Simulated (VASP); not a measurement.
**TiO2: exact exchange and RPA correlation**

Wanted: where the RPA puts the energy minimum of TiO2. The scan starts from a database cell, scaled to the smallest volume of the series. The cell is of the rutile type, one of the forms listed for this formula. Left out of this account: 4 further runs (empty bands, self-consistent run and share of exact exchange: the chain at volume ratio 1.02 didn't finish; RPA: ended at its time limit). The start is a computed cell from the Materials Project.

Main program and level: VASP 6.6.1; LDA, no spin polarisation; plane waves and PAW (Ti_sv_GW, O_GW), in the first sound run; inputs show where later runs differ.

This is a report of a sequence of runs, with most program output left out.

## (1) The starting structure

The structure is tetragonal, space group P4_2/mnm (No. 136). The conventional cell has a = 4.474 Å, b = 4.474 Å, c = 2.878 Å, α = 90.00°, β = 90.00°, γ = 90.00°. Ti has 6 O at 1.90 to 1.93 Å nearest. Nearest to O lie 3 Ti at 1.90 to 1.93 Å. Farther neighbours and most contacts between anions are not listed.

Coordinates:

```cif
data_structure
_symmetry_space_group_name_H-M 'P4_2/mnm'
_symmetry_Int_Tables_number 136
_cell_length_a 4.4738
_cell_length_b 4.4738
_cell_length_c 2.8781
_cell_angle_alpha 90.000
_cell_angle_beta 90.000
_cell_angle_gamma 90.000
_cell_volume 57.60
loop_
_atom_site_label
_atom_site_type_symbol
_atom_site_symmetry_multiplicity
_atom_site_Wyckoff_symbol
_atom_site_fract_x
_atom_site_fract_y
_atom_site_fract_z
_atom_site_occupancy
Ti1 Ti 2 b 0.00000 0.00000 0.50000 1
O1 O 4 g 0.30432 0.30432 0.50000 1
```

## (2) Orbitals, volume ratio 0.92

RPA gives no stress here, so the energy is scanned over volumes, at one cutoff and mesh. Volumes are given as ratios to a reference cell, and this first cell is that cell scaled to 0.92. Each point starts from LDA orbitals, tightly converged.

Contents of INCAR:

```
SYSTEM = TiO2
PREC = Accurate
ENCUT = 560
EDIFF = 1E-08
NELM = 100
ISMEAR = 0
SIGMA = 0.05
LREAL = .FALSE.
ALGO = Normal
GGA = CA
NBANDS = 30
LASPH = .TRUE.
LORBIT = 11
LWAVE = .TRUE.
LCHARG = .FALSE.
KPAR = 4
```

Contents of POSCAR:

```
TiO2
1.0
    4.4737503836      0.0000000000      0.0000000000
    0.0000000000      4.4737503836      0.0000000000
    0.0000000000      0.0000000000      2.8780980429
Ti O
2 4
Direct
    0.0000000000      0.0000000000      0.5000000000
    0.5000000000      0.5000000000      0.0000000000
    0.3043213200      0.3043213200      0.5000000000
    0.1956786800      0.8043213200      0.0000000000
    0.8043213200      0.1956786800      0.0000000000
    0.6956786800      0.6956786800      0.5000000000
```

Contents of KPOINTS:

```
Automatic mesh
0
Gamma
3 3 5
0 0 0
```

PAW data sets: Ti_sv_GW and O_GW (LDA family, release 64).

Run with:

```bash
> mpirun -np 4 vasp_std
```

Run time: 6 s. Hardware: 4 MPI ranks of AMD EPYC 9R45, shared host; peak memory 0.56 GiB; 22 s of CPU time.

The gap is read on the k-mesh alone, so it is an upper bound where the band edges lie off the mesh.

A gap read on the k-mesh alone can miss the band edges.

Numbers from this step:

```
free energy (TOTEN)            : -63.2844 eV
Fermi energy                   : 5.706 eV
pressure                       : 13.02 GPa
gap on the k-mesh              : 1.963 eV
least direct gap on the k-mesh : 1.963 eV
```

The printed pressure carries a basis-set error: in the mean of the scan, the starting functional's lies 0.9 GPa under the slope of its energy curve.

## (3) Exact exchange, volume ratio 0.92

This step: Hartree-Fock energy on LDA orbitals, no spin polarisation; plane waves and PAW (Ti_sv_GW, O_GW) (VASP 6.6.1).

The Hartree-Fock energy is evaluated once on these orbitals (ALGO = Eigenval, NELM = 1), without letting them relax. It uses the mesh of the correlation step, and the total energy is their sum.

Contents of INCAR:

```
SYSTEM = TiO2
PREC = Accurate
ENCUT = 560
ISMEAR = 0
SIGMA = 0.05
LREAL = .FALSE.
GGA = CA
NBANDS = 30
LASPH = .TRUE.
ALGO = Eigenval
NELM = 1
LHFCALC = .TRUE.
AEXX = 1
ALDAC = 0
AGGAC = 0
PRECFOCK = Normal
LWAVE = .FALSE.
LCHARG = .FALSE.
```

POSCAR is that of step 2.

KPOINTS is that of step 2.

The WAVECAR or CHGCAR of an earlier step is read.

Run with:

```bash
> mpirun -np 4 vasp_std
```

Wall time 77 s (4 MPI ranks); peak memory 0.47 GiB.

The k-mesh is coarse for unscreened exact exchange, which converges slowly with it.

Numbers from this step:

```yaml
free_energy_toten: -115.6012 eV
```

The Hartree-Fock energy on these orbitals is -19.2669 eV an atom.

## (4) Empty bands, volume ratio 0.92

This step: LDA, no spin polarisation; plane waves and PAW (Ti_sv_GW, O_GW) (VASP 6.6.1).

ALGO = Exact makes the empty bands from the converged ground state in one step. LOPTICS writes the k-derivatives of the orbitals (WAVEDER), which give the long-wavelength limit of the screening.

Contents of INCAR:

```
SYSTEM = TiO2
PREC = Accurate
ENCUT = 560
ISMEAR = 0
SIGMA = 0.05
LREAL = .FALSE.
GGA = CA
NBANDS = 1200
LASPH = .TRUE.
ALGO = Exact
NELM = 1
LWAVE = .TRUE.
LCHARG = .FALSE.
LOPTICS = .TRUE.
NEDOS = 1000
CSHIFT = 0.1
```

POSCAR is that of step 3.

KPOINTS is that of step 3.

Run with:

```bash
> mpirun -np 4 vasp_std
```

Elapsed: 27 s, on 4 MPI ranks; peak memory 1.3 GiB; 1.8 min of CPU time.

WAVECAR now holds 1200 bands for 48 electrons. Its independent-particle dielectric tensor has xx, yy, zz = 7.9, 7.9, 9.1 on this mesh, which isn't tested for convergence in mesh or bands and lacks local fields.

## (5) RPA correlation, volume ratio 0.92

This step: RPA correlation on LDA orbitals, no spin polarisation; plane waves and PAW (Ti_sv_GW, O_GW) (VASP 6.6.1).

The RPA correlation energy follows from the response function on imaginary frequencies; VASP computes it for a row of response cutoffs and extrapolates.

Contents of INCAR:

```
SYSTEM = TiO2
PREC = Accurate
ENCUT = 560
ISMEAR = 0
SIGMA = 0.05
LREAL = .FALSE.
GGA = CA
NBANDS = 1200
LASPH = .TRUE.
ALGO = ACFDT
ENCUTGW = 200
NOMEGA = 12
PRECFOCK = Fast
LWAVE = .FALSE.
LCHARG = .FALSE.
```

POSCAR is that of step 4.

KPOINTS is that of step 4.

Run with:

```bash
> mpirun -np 4 vasp_std
```

The job ended after 19 min (4 MPI ranks; peak memory 2.4 GiB).

Numbers from this step:

* RPA correlation energy: -79.8351 eV

Extrapolated by the program to an infinite response cutoff, the correlation energy is -13.306 eV an atom. With exact exchange the total is -32.5727 eV an atom.

## (6) Comparison: r2SCAN, volume ratio 0.92

This step: r2SCAN, no spin polarisation; plane waves and PAW (Ti_sv_GW, O_GW) (VASP 6.6.1).

For comparison the same cell is computed with r2SCAN.

Contents of INCAR:

```
SYSTEM = TiO2
PREC = Accurate
ENCUT = 560
EDIFF = 1E-06
NELM = 100
ISMEAR = 0
SIGMA = 0.05
LREAL = .FALSE.
ALGO = Normal
METAGGA = R2SCAN
LASPH = .TRUE.
NBANDS = 30
LWAVE = .FALSE.
LCHARG = .FALSE.
KPAR = 4
```

POSCAR is that of step 5.

KPOINTS is that of step 5.

Run with:

```bash
> mpirun -np 4 vasp_std
```

Wall time 21 s (4 MPI ranks); peak memory 0.63 GiB; 80 s of CPU time.

The PAW data sets were made with LDA, a small mismatch for this functional.

This step gave:

| Property | Result |
| --- | --- |
| free energy (TOTEN) | -258.9251 eV |
| Fermi energy | 5.612 eV |
| pressure | 21.56 GPa |
| gap on the k-mesh | 2.414 eV |
| least direct gap on the k-mesh | 2.414 eV |

Its energy is -43.1542 eV an atom, on a zero of its own.

## (7) Orbitals for comparison: HSE06, volume ratio 0.92

This step: LDA, no spin polarisation; plane waves and PAW (Ti_sv_GW, O_GW) (VASP 6.6.1).

A hybrid converges faster from good orbitals, so a cheap LDA run writes WAVECAR first.

Contents of INCAR:

```
SYSTEM = TiO2
PREC = Accurate
ENCUT = 560
EDIFF = 1E-05
NELM = 100
ISMEAR = 0
SIGMA = 0.05
LREAL = .FALSE.
ALGO = Normal
GGA = CA
NBANDS = 30
LASPH = .TRUE.
LORBIT = 11
LWAVE = .TRUE.
LCHARG = .FALSE.
KPAR = 4
```

POSCAR is that of step 6.

KPOINTS is that of step 6.

Run with:

```bash
> mpirun -np 4 vasp_std
```

Elapsed: 4.8 s, on 4 MPI ranks; peak memory 0.56 GiB.

This step gave:

```yaml
free_energy_toten: -63.2844 eV
fermi_energy: 5.709 eV
pressure: 13.00 GPa
gap_on_the_k_mesh: 1.963 eV
least_direct_gap_on_the_k_mesh: 1.963 eV
```

The run ends at a pressure of 13.00 GPa, with forces up to 0.31 eV/Å.

## (8) Comparison: HSE06, volume ratio 0.92

This step: HSE06, no spin polarisation; plane waves and PAW (Ti_sv_GW, O_GW) (VASP 6.6.1).

For comparison the same cell is computed with HSE06.

Contents of INCAR:

```
SYSTEM = TiO2
PREC = Accurate
ENCUT = 560
EDIFF = 1E-06
NELM = 100
ISMEAR = 0
SIGMA = 0.05
LREAL = .FALSE.
ALGO = Normal
LHFCALC = .TRUE.
AEXX = 0.25
GGA = PE
HFSCREEN = 0.2
LASPH = .TRUE.
NBANDS = 30
PRECFOCK = Fast
LWAVE = .FALSE.
LCHARG = .FALSE.
KPAR = 4
```

POSCAR is that of step 7.

KPOINTS is that of step 7.

The WAVECAR or CHGCAR of an earlier step is read.

Run with:

```bash
> mpirun -np 4 vasp_std
```

The job ended after 3.6 min (4 MPI ranks; peak memory 1.1 GiB).

The k-mesh is coarse for exact exchange; levels may shift by about 0.1 eV on a finer one.

This step gave:

| Property | Result |
| --- | --- |
| free energy (TOTEN) | -70.7119 eV |
| Fermi energy | 4.954 eV |
| gap on the k-mesh | 3.634 eV |
| least direct gap on the k-mesh | 3.634 eV |

Its energy is -11.7853 eV an atom, on a zero of its own.

## (9) Orbitals, volume ratio 0.96

This step: LDA, no spin polarisation; plane waves and PAW (Ti_sv_GW, O_GW) (VASP 6.6.1).

The same chain follows at a volume ratio of 0.96.

Contents of INCAR:

```
SYSTEM = TiO2
PREC = Accurate
ENCUT = 560
EDIFF = 1E-08
NELM = 100
ISMEAR = 0
SIGMA = 0.05
LREAL = .FALSE.
ALGO = Normal
GGA = CA
NBANDS = 30
LASPH = .TRUE.
LORBIT = 11
LWAVE = .TRUE.
LCHARG = .FALSE.
KPAR = 4
```

Edit POSCAR of step 8 so:

```diff
@@ -2,5 +2,5 @@
 1.0
-    4.4737503836      0.0000000000      0.0000000000
-    0.0000000000      4.4737503836      0.0000000000
-    0.0000000000      0.0000000000      2.8780980429
+    4.5376697393      0.0000000000      0.0000000000
+    0.0000000000      4.5376697393      0.0000000000
+    0.0000000000      0.0000000000      2.9192192849
 Ti O
```

KPOINTS is that of step 8.

Run with:

```bash
> mpirun -np 4 vasp_std
```

Wall time 7.6 s (4 MPI ranks); peak memory 0.56 GiB.

The printed pressure carries a basis-set error: in the mean of the scan, the starting functional's lies 0.9 GPa under the slope of its energy curve.

## (10) Exact exchange, volume ratio 0.96

This step: Hartree-Fock energy on LDA orbitals, no spin polarisation; plane waves and PAW (Ti_sv_GW, O_GW) (VASP 6.6.1).

Exact exchange at this point.

Contents of INCAR:

```
SYSTEM = TiO2
PREC = Accurate
ENCUT = 560
ISMEAR = 0
SIGMA = 0.05
LREAL = .FALSE.
GGA = CA
NBANDS = 30
LASPH = .TRUE.
ALGO = Eigenval
NELM = 1
LHFCALC = .TRUE.
AEXX = 1
ALDAC = 0
AGGAC = 0
PRECFOCK = Normal
LWAVE = .FALSE.
LCHARG = .FALSE.
```

POSCAR is that of step 9.

KPOINTS is that of step 9.

The run starts from files that an earlier step left in the folder.

Run with:

```bash
> mpirun -np 4 vasp_std
```

It took 89 s on 4 MPI ranks; peak memory 0.48 GiB.

The Hartree-Fock energy on these orbitals is -19.2889 eV an atom.

## (11) Empty bands, volume ratio 0.96

This step: LDA, no spin polarisation; plane waves and PAW (Ti_sv_GW, O_GW) (VASP 6.6.1).

The empty bands are made again, for the run that follows.

Contents of INCAR:

```
SYSTEM = TiO2
PREC = Accurate
ENCUT = 560
ISMEAR = 0
SIGMA = 0.05
LREAL = .FALSE.
GGA = CA
NBANDS = 1268
LASPH = .TRUE.
ALGO = Exact
NELM = 1
LWAVE = .TRUE.
LCHARG = .FALSE.
LOPTICS = .TRUE.
NEDOS = 1000
CSHIFT = 0.1
```

POSCAR is that of step 10.

KPOINTS is that of step 10.

Run with:

```bash
> mpirun -np 4 vasp_std
```

Wall time 39 s (4 MPI ranks); peak memory 1.5 GiB.

WAVECAR now holds 1268 bands for 48 electrons.

## (12) RPA correlation, volume ratio 0.96

This step: RPA correlation on LDA orbitals, no spin polarisation; plane waves and PAW (Ti_sv_GW, O_GW) (VASP 6.6.1).

RPA correlation at this point.

Contents of INCAR:

```
SYSTEM = TiO2
PREC = Accurate
ENCUT = 560
ISMEAR = 0
SIGMA = 0.05
LREAL = .FALSE.
GGA = CA
NBANDS = 1268
LASPH = .TRUE.
ALGO = ACFDT
ENCUTGW = 200
NOMEGA = 12
PRECFOCK = Fast
LWAVE = .FALSE.
LCHARG = .FALSE.
```

POSCAR is that of step 11.

KPOINTS is that of step 11.

Run with:

```bash
> mpirun -np 4 vasp_std
```

Wall time 24 min (4 MPI ranks); peak memory 2.6 GiB; 1.6 h of CPU time.

Extrapolated by the program to an infinite response cutoff, the correlation energy is -13.340 eV an atom, -34 meV against the point before. With exact exchange the total is -32.6290 eV an atom.

## (13) Comparison: r2SCAN, volume ratio 0.96

This step: r2SCAN, no spin polarisation; plane waves and PAW (Ti_sv_GW, O_GW) (VASP 6.6.1).

The comparison at this point.

Contents of INCAR:

```
SYSTEM = TiO2
PREC = Accurate
ENCUT = 560
EDIFF = 1E-06
NELM = 100
ISMEAR = 0
SIGMA = 0.05
LREAL = .FALSE.
ALGO = Normal
METAGGA = R2SCAN
LASPH = .TRUE.
NBANDS = 30
LWAVE = .FALSE.
LCHARG = .FALSE.
KPAR = 4
```

POSCAR is that of step 12.

KPOINTS is that of step 12.

Run with:

```bash
> mpirun -np 4 vasp_std
```

Run time: 20 s. Hardware: 4 MPI ranks; peak memory 0.64 GiB.

Its energy is -43.1961 eV an atom, on a zero of its own.

## (14) Orbitals for comparison: HSE06, volume ratio 0.96

This step: LDA, no spin polarisation; plane waves and PAW (Ti_sv_GW, O_GW) (VASP 6.6.1).

Starting orbitals, as before.

Contents of INCAR:

```
SYSTEM = TiO2
PREC = Accurate
ENCUT = 560
EDIFF = 1E-05
NELM = 100
ISMEAR = 0
SIGMA = 0.05
LREAL = .FALSE.
ALGO = Normal
GGA = CA
NBANDS = 30
LASPH = .TRUE.
LORBIT = 11
LWAVE = .TRUE.
LCHARG = .FALSE.
KPAR = 4
```

POSCAR is that of step 13.

KPOINTS is that of step 13.

Run with:

```bash
> mpirun -np 4 vasp_std
```

It took 5.4 s on 4 MPI ranks; peak memory 0.55 GiB; 19 s of CPU time.

The run ends at a pressure of 0.51 GPa, with forces up to 0.077 eV/Å.

## (15) Comparison: HSE06, volume ratio 0.96

This step: HSE06, no spin polarisation; plane waves and PAW (Ti_sv_GW, O_GW) (VASP 6.6.1).

Contents of INCAR:

```
SYSTEM = TiO2
PREC = Accurate
ENCUT = 560
EDIFF = 1E-06
NELM = 100
ISMEAR = 0
SIGMA = 0.05
LREAL = .FALSE.
ALGO = Normal
LHFCALC = .TRUE.
AEXX = 0.25
GGA = PE
HFSCREEN = 0.2
LASPH = .TRUE.
NBANDS = 30
PRECFOCK = Fast
LWAVE = .FALSE.
LCHARG = .FALSE.
KPAR = 4
```

POSCAR is that of step 14.

KPOINTS is that of step 14.

The WAVECAR or CHGCAR of an earlier step is read.

Run with:

```bash
> mpirun -np 4 vasp_std
```

It took 6.2 min on 4 MPI ranks; peak memory 1.1 GiB; 23 min of CPU time.

Its energy is -11.8196 eV an atom, on a zero of its own.

## (16) Orbitals, volume ratio 0.99

This step: LDA, no spin polarisation; plane waves and PAW (Ti_sv_GW, O_GW) (VASP 6.6.1).

The same chain follows at a volume ratio of 0.99.

Contents of INCAR:

```
SYSTEM = TiO2
PREC = Accurate
ENCUT = 560
EDIFF = 1E-08
NELM = 100
ISMEAR = 0
SIGMA = 0.05
LREAL = .FALSE.
ALGO = Normal
GGA = CA
NBANDS = 30
LASPH = .TRUE.
LORBIT = 11
LWAVE = .TRUE.
LCHARG = .FALSE.
KPAR = 4
```

Edit POSCAR of step 15 so:

```diff
@@ -2,5 +2,5 @@
 1.0
-    4.5376697393      0.0000000000      0.0000000000
-    0.0000000000      4.5376697393      0.0000000000
-    0.0000000000      0.0000000000      2.9192192849
+    4.5844531377      0.0000000000      0.0000000000
+    0.0000000000      4.5844531377      0.0000000000
+    0.0000000000      0.0000000000      2.9493164508
 Ti O
```

KPOINTS is that of step 15.

Run with:

```bash
> mpirun -np 4 vasp_std
```

Elapsed: 6.4 s, on 4 MPI ranks; peak memory 0.56 GiB.

The printed pressure carries a basis-set error: in the mean of the scan, the starting functional's lies 0.9 GPa under the slope of its energy curve.

## (17) Exact exchange, volume ratio 0.99

This step: Hartree-Fock energy on LDA orbitals, no spin polarisation; plane waves and PAW (Ti_sv_GW, O_GW) (VASP 6.6.1).

Contents of INCAR:

```
SYSTEM = TiO2
PREC = Accurate
ENCUT = 560
ISMEAR = 0
SIGMA = 0.05
LREAL = .FALSE.
GGA = CA
NBANDS = 30
LASPH = .TRUE.
ALGO = Eigenval
NELM = 1
LHFCALC = .TRUE.
AEXX = 1
ALDAC = 0
AGGAC = 0
PRECFOCK = Normal
LWAVE = .FALSE.
LCHARG = .FALSE.
```

POSCAR is that of step 16.

KPOINTS is that of step 16.

The run starts from files that an earlier step left in the folder.

Run with:

```bash
> mpirun -np 4 vasp_std
```

The job ended after 71 s (4 MPI ranks; peak memory 0.48 GiB; 4.6 min of CPU time).

The Hartree-Fock energy on these orbitals is -19.2816 eV an atom.

## (18) Empty bands, volume ratio 0.99

This step: LDA, no spin polarisation; plane waves and PAW (Ti_sv_GW, O_GW) (VASP 6.6.1).

Contents of INCAR:

```
SYSTEM = TiO2
PREC = Accurate
ENCUT = 560
ISMEAR = 0
SIGMA = 0.05
LREAL = .FALSE.
GGA = CA
NBANDS = 1292
LASPH = .TRUE.
ALGO = Exact
NELM = 1
LWAVE = .TRUE.
LCHARG = .FALSE.
LOPTICS = .TRUE.
NEDOS = 1000
CSHIFT = 0.1
```

POSCAR is that of step 17.

KPOINTS is that of step 17.

Run with:

```bash
> mpirun -np 4 vasp_std
```

Wall time 36 s (4 MPI ranks); peak memory 1.5 GiB; 2.3 min of CPU time.

WAVECAR now holds 1292 bands for 48 electrons.

## (19) RPA correlation, volume ratio 0.99

This step: RPA correlation on LDA orbitals, no spin polarisation; plane waves and PAW (Ti_sv_GW, O_GW) (VASP 6.6.1).

Contents of INCAR:

```
SYSTEM = TiO2
PREC = Accurate
ENCUT = 560
ISMEAR = 0
SIGMA = 0.05
LREAL = .FALSE.
GGA = CA
NBANDS = 1292
LASPH = .TRUE.
ALGO = ACFDT
ENCUTGW = 200
NOMEGA = 12
PRECFOCK = Fast
LWAVE = .FALSE.
LCHARG = .FALSE.
```

POSCAR is that of step 18.

KPOINTS is that of step 18.

Run with:

```bash
> mpirun -np 4 vasp_std
```

Run time: 27 min. Hardware: 4 MPI ranks; peak memory 2.7 GiB.

Extrapolated by the program to an infinite response cutoff, the correlation energy is -13.365 eV an atom, -25 meV against the point before. With exact exchange the total is -32.6467 eV an atom.

## (20) Comparison: r2SCAN, volume ratio 0.99

This step: r2SCAN, no spin polarisation; plane waves and PAW (Ti_sv_GW, O_GW) (VASP 6.6.1).

Contents of INCAR:

```
SYSTEM = TiO2
PREC = Accurate
ENCUT = 560
EDIFF = 1E-06
NELM = 100
ISMEAR = 0
SIGMA = 0.05
LREAL = .FALSE.
ALGO = Normal
METAGGA = R2SCAN
LASPH = .TRUE.
NBANDS = 30
LWAVE = .FALSE.
LCHARG = .FALSE.
KPAR = 4
```

POSCAR is that of step 19.

KPOINTS is that of step 19.

Run with:

```bash
> mpirun -np 4 vasp_std
```

Wall time 22 s (4 MPI ranks); peak memory 0.62 GiB.

Its energy is -43.2062 eV an atom, on a zero of its own.

## (21) Orbitals for comparison: HSE06, volume ratio 0.99

This step: LDA, no spin polarisation; plane waves and PAW (Ti_sv_GW, O_GW) (VASP 6.6.1).

Contents of INCAR:

```
SYSTEM = TiO2
PREC = Accurate
ENCUT = 560
EDIFF = 1E-05
NELM = 100
ISMEAR = 0
SIGMA = 0.05
LREAL = .FALSE.
ALGO = Normal
GGA = CA
NBANDS = 30
LASPH = .TRUE.
LORBIT = 11
LWAVE = .TRUE.
LCHARG = .FALSE.
KPAR = 4
```

POSCAR is that of step 20.

KPOINTS is that of step 20.

Run with:

```bash
> mpirun -np 4 vasp_std
```

Run time: 5.2 s. Hardware: 4 MPI ranks; peak memory 0.55 GiB.

The run ends at a pressure of -7.15 GPa, with forces up to 0.073 eV/Å.

## (22) Comparison: HSE06, volume ratio 0.99

This step: HSE06, no spin polarisation; plane waves and PAW (Ti_sv_GW, O_GW) (VASP 6.6.1).

Contents of INCAR:

```
SYSTEM = TiO2
PREC = Accurate
ENCUT = 560
EDIFF = 1E-06
NELM = 100
ISMEAR = 0
SIGMA = 0.05
LREAL = .FALSE.
ALGO = Normal
LHFCALC = .TRUE.
AEXX = 0.25
GGA = PE
HFSCREEN = 0.2
LASPH = .TRUE.
NBANDS = 30
PRECFOCK = Fast
LWAVE = .FALSE.
LCHARG = .FALSE.
KPAR = 4
```

POSCAR is that of step 21.

KPOINTS is that of step 21.

The run starts from files that an earlier step left in the folder.

Run with:

```bash
> mpirun -np 4 vasp_std
```

It took 6.8 min on 4 MPI ranks; peak memory 1.1 GiB; 25 min of CPU time.

Its energy is -11.8243 eV an atom, on a zero of its own.

## (23) Outcome

```json
{
 "RPA correlation energy": "-80.2 eV"
}
```

An RPA minimum was not obtained, because the series ended early or the minimum lies outside it. Exact exchange and correlation are taken on one coarse mesh and aren't self-consistent; the correlation energy is extrapolated in the response cutoff by the program, which at the first volume adds -1961 meV an atom to the value at the highest cutoff and varies with the volume; a small fit error says nothing about that part. NBANDS follows the largest plane-wave count of any k point, which rises in steps with the volume. The cheaper functionals share the mesh, and the fits are third-order Birch-Murnaghan curves. The atoms weren't relaxed and carry forces of up to 0.31 eV/Å at LDA in the first static run, so the numbers belong to the given coordinates, and a relaxation would change them. Not tabulated here, as repeats of values shown or as unfit to read for their mesh, reference level or band range: eps2 curves (empty bands); eps1 curves and static values (empty bands); gaps (empty bands).

[Lines on the potential files, build, host, timing and source positions are cut from VASP's logs without a mark.]

[Logs are printed without paths, hosts, clocks, repeated set-up lines and the standing remarks that a program may print on its own settings, such as how far it seeks lower states.]

[Hosts, paths, dates, database ids (printed as entryN), source tags and the programs' standing remarks are cut or masked in the printed files.]

[Pressures printed for these runs are not shown converged in the cutoff: they can be off by several GPa and have the wrong sign.]
